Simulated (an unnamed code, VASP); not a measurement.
# TaS2 in two plane-wave programs, part 2 of 2

Aim: how closely do two programs agree when they are given the same cell, functional and k mesh? Of the first pair: The two relaxations start from unlike cells of this crystal (the structure described is the unnamed code's start), so only their ends are compared.

VASP 6.6.1 and the unnamed code.

So far: The structure; VASP: relaxation of cell and atoms, LDA; the unnamed code: relaxation of cell and atoms, LDA; Side by side.

**5. VASP: zone-centre phonons, LDA**

Level of this step: LDA; plane waves and PAW (Ta_pv, S) (VASP).

Second derivatives magnify differences that forces hide, and they need a tight electronic threshold.

INCAR reads:

```
SYSTEM = TaS2
PREC = Accurate
ENCUT = 500
EDIFF = 1E-08
NELM = 120
ISMEAR = 0
SIGMA = 0.1
LREAL = .FALSE.
ALGO = Normal
GGA = CA
NBANDS = 17
LASPH = .TRUE.
LORBIT = 11
LWAVE = .FALSE.
LCHARG = .FALSE.
ISIF = 2
IBRION = 8
GGA_COMPAT = .FALSE.
KPAR = 2
```

POSCAR reads:

```
TaS2
1.0
    1.6362041803      0.9446629240      5.9098411289
   -1.6362041803      0.9446629240      5.9098411289
    0.0000000000     -1.8893258479      5.9098411289
Ta S
1 2
Direct
    0.8333633255      0.8333633255      0.8333633255
    0.4122509046      0.4122509046      0.4122509046
    0.5873857698      0.5873857698      0.5873857698
```

KPOINTS reads:

```
Automatic mesh
0
Gamma
9 9 9
0 0 0
```

Potentials, in the order of the species: Ta_pv and S (LDA family, release 64).

Started as:

```bash
mpirun -np 2 vasp_std
```

Numbers of over 12 decimals in the logs are rounded to 6 here.

The program printed:

```text
[... set-up lines as in an earlier step ...]
 entering main loop
       N       E                     dE             d eps       ncg     rms          rms(c)
DAV:   1     0.143587350844E+03    0.14359E+03   -0.11691E+04  2890   0.120E+03
DAV:   2    -0.211440642925E+02   -0.16473E+03   -0.16224E+03  3786   0.297E+02
DAV:   3    -0.269493749218E+02   -0.58053E+01   -0.57671E+01  3774   0.547E+01
DAV:   4    -0.270103983631E+02   -0.61023E-01   -0.60986E-01  3704   0.610E+00
[...]
DAV:  13    -0.255721740897E+02    0.60244E-05   -0.26654E-05  3255   0.335E-02    0.165E-03
DAV:  14    -0.255721741383E+02   -0.48620E-07   -0.13472E-06  3465   0.789E-03    0.244E-03
DAV:  15    -0.255721741401E+02   -0.17453E-08   -0.42423E-08  3504   0.144E-03
   1 F= -.25572174E+02 E0= -.25566843E+02  d E =-.106619E-01
 Linear response reoptimize wavefunctions to high precision
DAV:   1    -0.255721741400E+02    0.11232E-09   -0.11026E-08  3626   0.727E-04
DAV:   2    -0.255721741400E+02   -0.44110E-10   -0.45613E-10  1491   0.164E-04
 Linear response DOF=           6
 Linear response progress:
[...]
RMM:  10    -0.966647711228E-01   -0.14099E-06    0.58597E-09 23026   0.401E-05    0.211E-05
RMM:  11    -0.966647308161E-01    0.40307E-07    0.29333E-09 24627   0.185E-05    0.417E-06
RMM:  12    -0.966647373351E-01   -0.65190E-08    0.28182E-10 22280   0.813E-06    0.437E-06
 first order change of Fermi-energy  -0.15791E-04
 force on displaced ion       3 direction 1 :  -7.132  -0.014   0.002
 Linear response progress:
  Degree of freedom:   6/  6
       N       E                     dE             d eps       ncg     rms          rms(c)
RMM:   1    -0.130920826216E+00   -0.13092E+00    0.33372E-02  6940   0.209E+00
RMM:   2    -0.129143612445E+00    0.17772E-02   -0.31741E-03  5067   0.367E-01    0.284E-01
RMM:   3    -0.129234602327E+00   -0.90990E-04   -0.63736E-04  5077   0.135E-01    0.174E-01
RMM:   4    -0.129348413387E+00   -0.11381E-03   -0.10001E-04  5013   0.554E-02    0.872E-02
[...]
RMM:  11    -0.129486676599E+00   -0.96676E-07   -0.46857E-09  5575   0.607E-05    0.115E-05
RMM:  12    -0.129486661639E+00    0.14960E-07    0.14595E-08  5044   0.291E-05    0.844E-06
RMM:  13    -0.129486653769E+00    0.78704E-08    0.17514E-09  4965   0.141E-05    0.160E-06
 first order change of Fermi-energy   0.50099E+00
 force on displaced ion       3 direction 3 :   0.000  -0.000 -15.104
 Linear response finished
```

From OUTCAR (step 5):

```text
  Total        0.0124759      0.0124759     -0.0079926      0.0000000     -0.0000000      0.0000000
  in kB        0.3647056      0.3647056     -0.2336461      0.0000000     -0.0000000      0.0000000
  external PRESSURE =       0.1652550 kB  Pullay stress =       0.0000000 kB

 POSITION                                       TOTAL-FORCE (eV/Angst)
 -----------------------------------------------------------------------------------
      0.00000      0.00000     14.77513         0.000000     -0.000000     -0.001749
      0.00000      0.00000      7.30901         0.000000     -0.000000     -0.003203
      0.00000      0.00000     10.41407         0.000000      0.000000      0.004952
 -----------------------------------------------------------------------------------
    total drift:                                0.000000     -0.000000      0.000089

[... 1 part as in an earlier step ...]

[... 1 further part left out ...]
```

**6. The unnamed code: zone-centre phonons, LDA**

The same cell, functional (in two slightly different forms), mesh and smearing now go to the unnamed code.

The cell is taken from a series of runs on this material, whose earlier steps may have relaxed, scaled, displaced or heated it; both programs get it as it stands.

input.yaml reads:

```yaml
crystal:
  lattice:
    - [1.6362041803, 0.944662924, 5.9098411289]
    - [-1.6362041803, 0.944662924, 5.9098411289]
    - [0.0, -1.8893258479, 5.9098411289]
  atoms:
    - { symbol: Ta, position: [0.8333633255, 0.8333633255, 0.8333633255] }
    - { symbol: S, position: [0.4122509046, 0.4122509046, 0.4122509046] }
    - { symbol: S, position: [0.5873857698, 0.5873857698, 0.5873857698] }
kpoints:
  mp_grid: { grid: [9, 9, 9] }
hamiltonian:
  xc: lda
scf:
  occupations: { method: gaussian, width: 0.1 }
output:
  eigenvalues: true
basis:
  ecutwfc: 260.0
phonons:
  method: dfpt
```

Started as:

```bash
dft run input.yaml --threads 8 --pin off --max-ram 14336MiB --backend cpu --events-out ev --progress --plain --runs-dir out
```

The program printed:

```text
[...]
Crystal: 3 atoms, lattice volume = 54.808 Å³
Basis set: ecut = 260 eV, 525 PW (Γ), exchange–correlation on 72×72×72 points (8 copies of the dense FFT grid, shifted against one another)
Bands: 17, of which v1, the nominal top of the filled ones, is band 13 counted from 1 (12 counted from 0)
Symmetry: 6 space group operations
[...]
ASR residual: 2.189e-5 → 0.000e0 eV/Å²; symmetrization residual: 5.739e-6 eV/Å²
  ASR residual per site (eV/Å²): 2.19e-5 8.12e-6 1.61e-5
  Γ frequencies (cm⁻¹): 0.00 0.00 0.00 235.06 235.06 296.90 296.90 352.17 401.82
  non-analytic LO–TO correction: not included (Born effective charges unavailable; polar crystals: no LO–TO splitting at Γ)
[key lines of the parts left out:]
SCF converged after 9 iterations
Free energy (F): -11424.838342 eV
Fermi energy:    10.169476 eV
```

The job ended after 20 s (8 threads of AMD EPYC 7R43 (Zen 3), shared host; peak memory 0.68 GiB).

**7. Differences**

What differs besides the data sets and the points named for the pairs above, as far as they apply: the data sets hold 25 valence electrons in the unnamed code (on its default PAW (the set named soft_2) files) and 23 in VASP. Total energies have different zeros and are not compared.

Compared:

```
                  quantity  unnamed  VASP  difference
optical mode 1 to 2 (cm⁻¹)   235.1  235.8     -0.30 %
optical mode 3 to 4 (cm⁻¹)   296.9  298.3     -0.48 %
     optical mode 5 (cm⁻¹)   352.2  353.4     -0.36 %
     optical mode 6 (cm⁻¹)   401.8  402.5     -0.17 %
```

Modes are paired by rising frequency, not by their patterns, so a pair may set unlike modes beside each other; they are those without the splitting of longitudinal modes.

**8. Summary of results**

| Quantity | Value |
| --- | --- |
| difference in edge a after relaxation, in the typed setting (relaxation of cell and atoms, LDA) | 0.066 % |
| r.m.s. difference of the optical zone-centre modes, each program's sorted by frequency (zone-centre phonons, LDA) | 1.1 cm⁻¹ |

In words: The difference in edge a after relaxation, in the typed setting is 0.066 % (relaxation of cell and atoms, LDA), within the 1.2 % picked in this series as the mark of a large difference, as far as the stopping tolerances let one tell. The data sets hold unlike numbers of valence electrons (25 in the unnamed code and 23 in VASP), so part of the differences may come from the potentials. 1 further pair of this series is not shown here. Such differences can come from data sets, numerical settings and the points named under the comparisons, not from the functional's error against experiment.

[Lines on the potential files, build, host, timing and source positions are cut from VASP's logs without a mark.]

[Logs are printed without paths, hosts, clocks, repeated set-up lines and the standing remarks that a program may print on its own settings, such as how far it seeks lower states.]

[Hosts, paths, dates, database ids (printed as entryN), source tags and the programs' standing remarks are cut or masked in the printed files.]

[VASP runs that did not converge can be left out without a line of their own.]
